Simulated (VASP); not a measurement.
# RbTl3 (Fm-3m) in VASP: single point with r2SCAN

Aim: the single point of RbTl3 with r2SCAN.

All numbers are computed with VASP 6.6.1; they aren't measurements. Logs are shortened: lines on timing, memory, paths and dates and some standing lists are left out, and cuts for length are marked.

**1. The cell of the first run**

The structure is cubic, space group Fm-3m (No. 225). Conventional cell: a = 8.236 Å, b = 8.236 Å, c = 8.236 Å, α = 90.00°, β = 90.00°, γ = 90.00°. Within 4.7 Å of Rb (site symmetry m-3m) lie 14 Tl at 3.57 to 4.12 Å. Tl (site symmetry -43m) has 4 Rb at 3.57 Å and 10 Tl at 3.57 to 4.12 Å within 4.7 Å. Within 4.7 Å of Tl (site symmetry m-3m) lie 8 Tl at 3.57 Å and 6 Rb at 4.12 Å.

**2. Single point, r2SCAN**

Input file POSCAR:

```
RbTl3
1.0
    0.0000000000      4.1179970000      4.1179970000
    4.1179970000      0.0000000000      4.1179970000
    4.1179970000      4.1179970000      0.0000000000
Rb Tl
1 3
Direct
    0.0000000000      0.0000000000      0.0000000000
    0.2500000000      0.2500000000      0.2500000000
    0.7500000000      0.7500000000      0.7500000000
    0.5000000000      0.5000000000      0.5000000000
```

Input file INCAR.step1:

```
SYSTEM = RbTl3
PREC     = Accurate       ! precision mode
ENCUT    = 550            ! plane-wave cutoff, eV
ISMEAR   = 0              ! smearing method
SIGMA    = 0.05           ! smearing width, eV
LREAL    = .False.        ! projectors in reciprocal space
LASPH    = .True.         ! aspherical terms in the spheres
NELM     = 120            ! most SCF steps
NBANDS   = 32             ! bands
GGA      = PE             ! functional
ALGO     = Normal         ! electronic algorithm
EDIFF    = 1E-5           ! SCF threshold, eV
LWAVE    = .True.         ! write WAVECAR
LCHARG   = .False.        ! write CHGCAR
GGA_COMPAT= .False.
```

Input file INCAR.step2:

```
SYSTEM = RbTl3
PREC     = Accurate       ! precision mode
ENCUT    = 550            ! plane-wave cutoff, eV
EDIFF    = 1E-6           ! SCF threshold, eV
ISMEAR   = 0              ! smearing method
SIGMA    = 0.05           ! smearing width, eV
LREAL    = .False.        ! projectors in reciprocal space
LASPH    = .True.         ! aspherical terms in the spheres
NELM     = 120            ! most SCF steps
ALGO     = Normal         ! electronic algorithm
ISIF     = 2              ! what is computed and relaxed
LWAVE    = .False.        ! write WAVECAR
LCHARG   = .False.        ! write CHGCAR
METAGGA  = R2SCAN         ! meta-GGA
LMIXTAU  = .True.       
NBANDS   = 32             ! bands
ISTART   = 1            
GGA_COMPAT= .False.
```

Input file KPOINTS:

```
Automatic mesh
0
Gamma
  8 8 8
  0 0 0
```

Potentials or basis: VASP PAW PBE potentials, release 64 (Rb_sv, Tl_d).

The run is started by

```sh
cat potpaw_PBE.64/Rb_sv/POTCAR potpaw_PBE.64/Tl_d/POTCAR > POTCAR
cp INCAR.step1 INCAR
mpirun -np 1 vasp_std > vasp.out
cp INCAR.step2 INCAR
mpirun -np 1 vasp_std > vasp.out
```

OUTCAR:

```text
SYSTEM = RbTl3
   PREC = Accurate
   ENCUT = 550
   EDIFF = 1E-6
   ISMEAR = 0
   LREAL = .False.
   LASPH = .True.
   NELM = 120
   ISIF = 2
   METAGGA = R2SCAN
   ISTART = 1

 ion  position               nearest neighbor table
   1  0.000  0.000  0.000-   2 3.57   3 3.57   3 3.57   3 3.57   3 3.57   2 3.57   2 3.57   2 3.57
                             4 4.12   4 4.12   4 4.12   4 4.12   4 4.12   4 4.12
   2  0.250  0.250  0.250-   1 3.57   4 3.57   1 3.57   1 3.57   1 3.57   4 3.57   4 3.57   4 3.57
                             3 4.12   3 4.12   3 4.12   3 4.12   3 4.12   3 4.12
   3  0.750  0.750  0.750-   1 3.57   4 3.57   4 3.57   4 3.57   4 3.57   1 3.57   1 3.57   1 3.57
                             2 4.12   2 4.12   2 4.12   2 4.12   2 4.12   2 4.12
   4  0.500  0.500  0.500-   2 3.57   3 3.57   2 3.57   2 3.57   2 3.57   3 3.57   3 3.57   3 3.57
                             1 4.12   1 4.12   1 4.12   1 4.12   1 4.12   1 4.12

  LATTYP: Found a face centered cubic cell.
 ALAT       =     8.2359940000

  Lattice vectors:

 A1 = (   0.0000000000,   4.1179970000,   4.1179970000)
 A2 = (   4.1179970000,   0.0000000000,   4.1179970000)
 A3 = (   4.1179970000,   4.1179970000,   0.0000000000)

Analysis of symmetry for initial positions (statically):
=====================================================================
 Subroutine PRICEL returns:
 Original cell was already a primitive cell.

 Routine SETGRP: Setting up the symmetry group for a
 face centered cubic supercell.

 Subroutine GETGRP returns: Found 48 space group operations
 (whereof 48 operations were pure point group operations)
 out of a pool of 48 trial point group operations.

The static configuration has the point symmetry O_h .

Analysis of symmetry for dynamics (positions and initial velocities):
=====================================================================
 Subroutine PRICEL returns:
 Original cell was already a primitive cell.

 Routine SETGRP: Setting up the symmetry group for a
 face centered cubic supercell.

 Subroutine GETGRP returns: Found 48 space group operations
 (whereof 48 operations were pure point group operations)
 out of a pool of 48 trial point group operations.

The dynamic configuration has the point symmetry O_h .

 Subroutine INISYM returns: Found 48 space group operations
 (whereof 48 operations are pure point group operations),
 and found     1 'primitive' translations

----------------------------------------------------------------------------------------

                                     Primitive cell

  volume of cell :     139.6652

  direct lattice vectors                    reciprocal lattice vectors
     0.000000000  4.117997000  4.117997000    -0.121418253  0.121418253  0.121418253
     4.117997000  0.000000000  4.117997000     0.121418253 -0.121418253  0.121418253
     4.117997000  4.117997000  0.000000000     0.121418253  0.121418253 -0.121418253

  length of vectors
     5.823727207  5.823727207  5.823727207     0.210302582  0.210302582  0.210302582

  position of ions in fractional coordinates (direct lattice)
     0.000000000  0.000000000  0.000000000
     0.250000000  0.250000000  0.250000000
     0.750000000  0.750000000  0.750000000
     0.500000000  0.500000000  0.500000000

  ion indices of the primitive-cell ions
   primitive index   ion index
                 1           1
                 2           2
                 3           3
                 4           4

----------------------------------------------------------------------------------------

 KPOINTS: Automatic mesh

Automatic generation of k-mesh.
 Grid dimensions read from file:
 generate k-points for:    8    8    8

 Generating k-lattice:

  Cartesian coordinates                     Fractional coordinates (reciprocal lattice)
    -0.015177282  0.015177282  0.015177282     0.125000000  0.000000000  0.000000000
     0.015177282 -0.015177282  0.015177282     0.000000000  0.125000000  0.000000000
     0.015177282  0.015177282 -0.015177282     0.000000000  0.000000000  0.125000000

  Length of vectors
     0.026287823  0.026287823  0.026287823

  Shift w.r.t. Gamma in fractional coordinates (k-lattice)
     0.000000000  0.000000000  0.000000000

 Subroutine IBZKPT returns following result:
 ===========================================

 Found     29 irreducible k-points:

 Following reciprocal coordinates:
            Coordinates               Weight
  0.000000  0.000000  0.000000      1.000000
  0.125000  0.000000  0.000000      8.000000
  0.250000  0.000000  0.000000      8.000000
  0.375000  0.000000  0.000000      8.000000
  0.500000  0.000000  0.000000      4.000000
  0.125000  0.125000  0.000000      6.000000
[... 16 lines left out ...]
  0.500000  0.250000  0.125000     48.000000
 -0.375000  0.250000  0.125000     24.000000
 [... further k-points ...]
   k-points           NKPTS =     29   k-points in BZ     NKDIM =     29   number of bands    NBANDS=     32
   number of dos      NEDOS =    301   number of ions     NIONS =      4
   total plane-waves  NPLWV = 110592
   dimension x,y,z NGX =    48 NGY =   48 NGZ =   48
   dimension x,y,z NGXF=    96 NGYF=   96 NGZF=   96
   ions per type =               1   3
   NGX,Y,Z   is equivalent  to a cutoff of  13.70, 13.70, 13.70 a.u.
   NGXF,Y,Z  is equivalent  to a cutoff of  27.40, 27.40, 27.40 a.u.
 SYSTEM =  RbTl3
   PREC   = accura    normal or accurate (medium, high low for compatibility)
   ISTART =      1    job   : 0-new  1-cont  2-samecut
   ICHARG =      0    charge: 1-file 2-atom 10-const
   ISPIN  =      1    spin polarized calculation?
   LNONCOLLINEAR =      F non collinear calculations
   LSORBIT =      F    spin-orbit coupling
   LASPH  =      T    aspherical Exc in radial PAW
   ENCUT  =  550.0 eV  40.42 Ry    6.36 a.u.  11.14 11.14 11.14*2*pi/ulx,y,z
   NELM   =    120;   NELMIN=  2; NELMDL=  0     # of ELM steps
   EDIFF  = 0.1E-05   stopping-criterion for ELM
   LREAL  =      F    real-space projection
   EDIFFG = 0.1E-04   stopping-criterion for IOM
   NSW    =      0    number of steps for IOM
   IBRION =     -1    ionic relax: 0-MD 1-quasi-New 2-CG
   NFREE  =      0    steps in history (QN), initial steepest desc. (CG)
   ISIF   =      2    stress and relaxation
   ISYM   =      2    0-nonsym 1-usesym 2-fastsym
   POTIM  = 0.5000    time-step for ionic-motion
   TEBEG  =    0.0;   TEEND  =   0.0 temperature during run
   PSTRESS=    0.0 pullay stress
   NELECT =      48.0000    total number of electrons
   NUPDOWN=      -1.0000    fix difference up-down
   EMIN   =  10.00;   EMAX   =-10.00  energy-range for DOS
   EFERMI =   0.00;   METHOD = LEGACY
   ISMEAR =     0;   SIGMA  =   0.05  broadening in eV -4-tet -1-fermi 0-gaus
   EFERMI_NEDOS =   21; number of points for ismear=-14 and -15
   IALGO  =     38    algorithm
   IMIX   =      4    mixing-type and parameters
     AMIX     =   0.40;   BMIX     =  1.00
     AMIX_MAG =   1.60;   BMIX_MAG =  1.00
  volume/ion in A,a.u.               =      34.92       235.63
  Fermi-wavevector in a.u.,A,eV,Ry     =   1.146725  2.166996 17.891360  1.314978
  Thomas-Fermi vector in A             =   2.283408
   LORBIT       =      0    0 simple, 1 ext, 2 COOP (PROOUT), +10 PAW based schemes
   METAGGA = R2SCAN    functional components
   LHFCALC =     F    Hartree Fock is set to
   AEXX    =    0.0000 exact exchange contribution
   IVDW    =     0    specifies the selected vdW correction
   LEPSILON=     F    determine dielectric tensor
   LRPA    =     F    only Hartree local field effects (RPA)
 non-spin polarized calculation
 Gauss-broadening in eV      SIGMA  =   0.05
  energy-cutoff  :      550.00
  volume of cell :      139.67
 maximum number of plane-waves:      4128
 NGX is ok and might be reduce to    48
   NGX = 23   NGY = 23   NGZ = 23

 number of electron      48.0000005 magnetization

 Free energy of the ion-electron system (eV)
  ---------------------------------------------------
  ext. energy  EPLUGINS =         0.00000000
  ---------------------------------------------------
  free energy    TOTEN  =      -173.58286018 eV

  energy without entropy =     -173.58045226  energy(sigma->0) =     -173.58165622

 E-fermi :   4.1151     XC(G=0):  -9.5399

 val. band max:        4.0995248162   @ k =   0.0000   0.0000   0.0000
 cond. band min:       4.1511579450   @ k =  -0.3750   0.2500   0.1250
 fundamental gap:      0.0516331288
 Fermi energy:         4.1151053351

 k-point     1 :       0.0000    0.0000    0.0000
  band No.  band energies     occupation
      1     -24.6544      2.00000
      2      -8.5278      2.00000
      3      -8.5278      2.00000
      4      -8.5278      2.00000
      5      -8.0963      2.00000
      6      -8.0963      2.00000
[... 24 lines left out ...]
     31       8.5967      0.00000
     32       8.5967      0.00000

 k-point     2 :       0.1250    0.0000    0.0000
  band No.  band energies     occupation
      1     -24.6543      2.00000
      2      -8.5249      2.00000
      3      -8.5249      2.00000
      4      -8.5161      2.00000
      5      -8.0840      2.00000
      6      -8.0840      2.00000
[... 24 lines left out ...]
     31       8.3187      0.00000
     32       9.0256      0.00000

 k-point     3 :       0.2500    0.0000    0.0000
  band No.  band energies     occupation
      1     -24.6539      2.00000
      2      -8.5164      2.00000
      3      -8.5164      2.00000
      4      -8.4767      2.00000
      5      -8.0542      2.00000
      6      -8.0542      2.00000
[... 24 lines left out ...]
     31       8.1854      0.00000
     32       9.7948      0.00000

 k-point     4 :       0.3750    0.0000    0.0000
  band No.  band energies     occupation
      1     -24.6536      2.00000
      2      -8.5059      2.00000
      3      -8.5059      2.00000
      4      -8.4252      2.00000
      5      -8.0477      2.00000
      6      -8.0242      2.00000
[... 654 lines left out ...]
     31       8.5923      0.00000
     32       9.5668      0.00000

 k-point    23 :       0.5000    0.2500    0.1250
  band No.  band energies     occupation
      1     -24.6534      2.00000
      2      -8.4964      2.00000
      3      -8.4636      2.00000
      4      -8.4272      2.00000
      5      -8.0635      2.00000
      6      -8.0367      2.00000
[... 24 lines left out ...]
     31       9.5081      0.00000
     32      10.5587      0.00000

 k-point    24 :      -0.3750    0.2500    0.1250
  band No.  band energies     occupation
      1     -24.6533      2.00000
      2      -8.4810      2.00000
      3      -8.4679      2.00000
      4      -8.4113      2.00000
      5      -8.0518      2.00000
      6      -8.0399      2.00000
[... 24 lines left out ...]
     31       9.3809      0.00000
     32      11.3652      0.00000

 [... further k-points ...]

------------------------ aborting loop because EDIFF is reached ----------------------------------------

  FORCE on cell =-STRESS in cart. coord.  units (eV):
  Direction    XX          YY          ZZ          XY          YZ          ZX
  --------------------------------------------------------------------------------------
  -------------------------------------------------------------------------------------
  Total       -1.0012472     -1.0012472     -1.0012472      0.0000000      0.0000000     -0.0000000
  in kB      -11.4858679    -11.4858679    -11.4858679      0.0000000      0.0000000     -0.0000000
  external PRESSURE =     -11.4858679 kB  Pullay stress =       0.0000000 kB

 VOLUME and BASIS-vectors are now :
 -----------------------------------------------------------------------------
  energy-cutoff  :      550.00
  volume of cell :      139.67
      direct lattice vectors                 reciprocal lattice vectors
     0.000000000  4.117997000  4.117997000    -0.121418253  0.121418253  0.121418253
     4.117997000  0.000000000  4.117997000     0.121418253 -0.121418253  0.121418253
     4.117997000  4.117997000  0.000000000     0.121418253  0.121418253 -0.121418253

 POSITION                                       TOTAL-FORCE (eV/Angst)
 -----------------------------------------------------------------------------------
      0.00000      0.00000      0.00000         0.000000     -0.000000     -0.000000
      2.05900      2.05900      2.05900        -0.000000     -0.000000     -0.000000
      6.17700      6.17700      6.17700         0.000000      0.000000      0.000000
      4.11800      4.11800      4.11800        -0.000000     -0.000000     -0.000000
 -----------------------------------------------------------------------------------
    total drift:                               -0.000000     -0.000000      0.000000

  FREE ENERGIE OF THE ION-ELECTRON SYSTEM (eV)
  ---------------------------------------------------
  free  energy   TOTEN  =      -173.5828601846 eV

  energy  without entropy=     -173.5804522590  energy(sigma->0) =     -173.58165622
```

Run time: 6.5 min. Hardware: 1 thread of Intel Xeon 8481C, shared host; peak memory 0.43 GiB.

Results:

```
Free energy            : -173.5829 eV
Pressure               : -1.1 GPa
Band gap on the k mesh : zero (bands 24 and 25 overlap by 0.45 eV)
```

Levels at points of the mesh, in eV from the Fermi level:
```csv
k point,band 21,band 22,band 23,band 24,band 25,band 26,band 27,band 28
"(0.00, 0.00, 0.00)",-5.05,-3.57,-0.02,-0.02,-0.02,0.97,0.97,0.97
"(0.50, 0.00, 0.00)",-6.75,-4.63,-0.61,-0.61,0.29,1.55,1.55,3.38
"(0.50, 0.50, 0.00)",-6.37,-5.87,-1.29,-1.29,0.34,3.30,3.30,3.54
```

Caveat: the PAW data sets were made with another functional, which shifts forces and pressure a little; spin-orbit coupling is left out, which moves the levels of the heavy elements.

The gap in the log of VASP goes by the Fermi energy; the results here count the filled bands.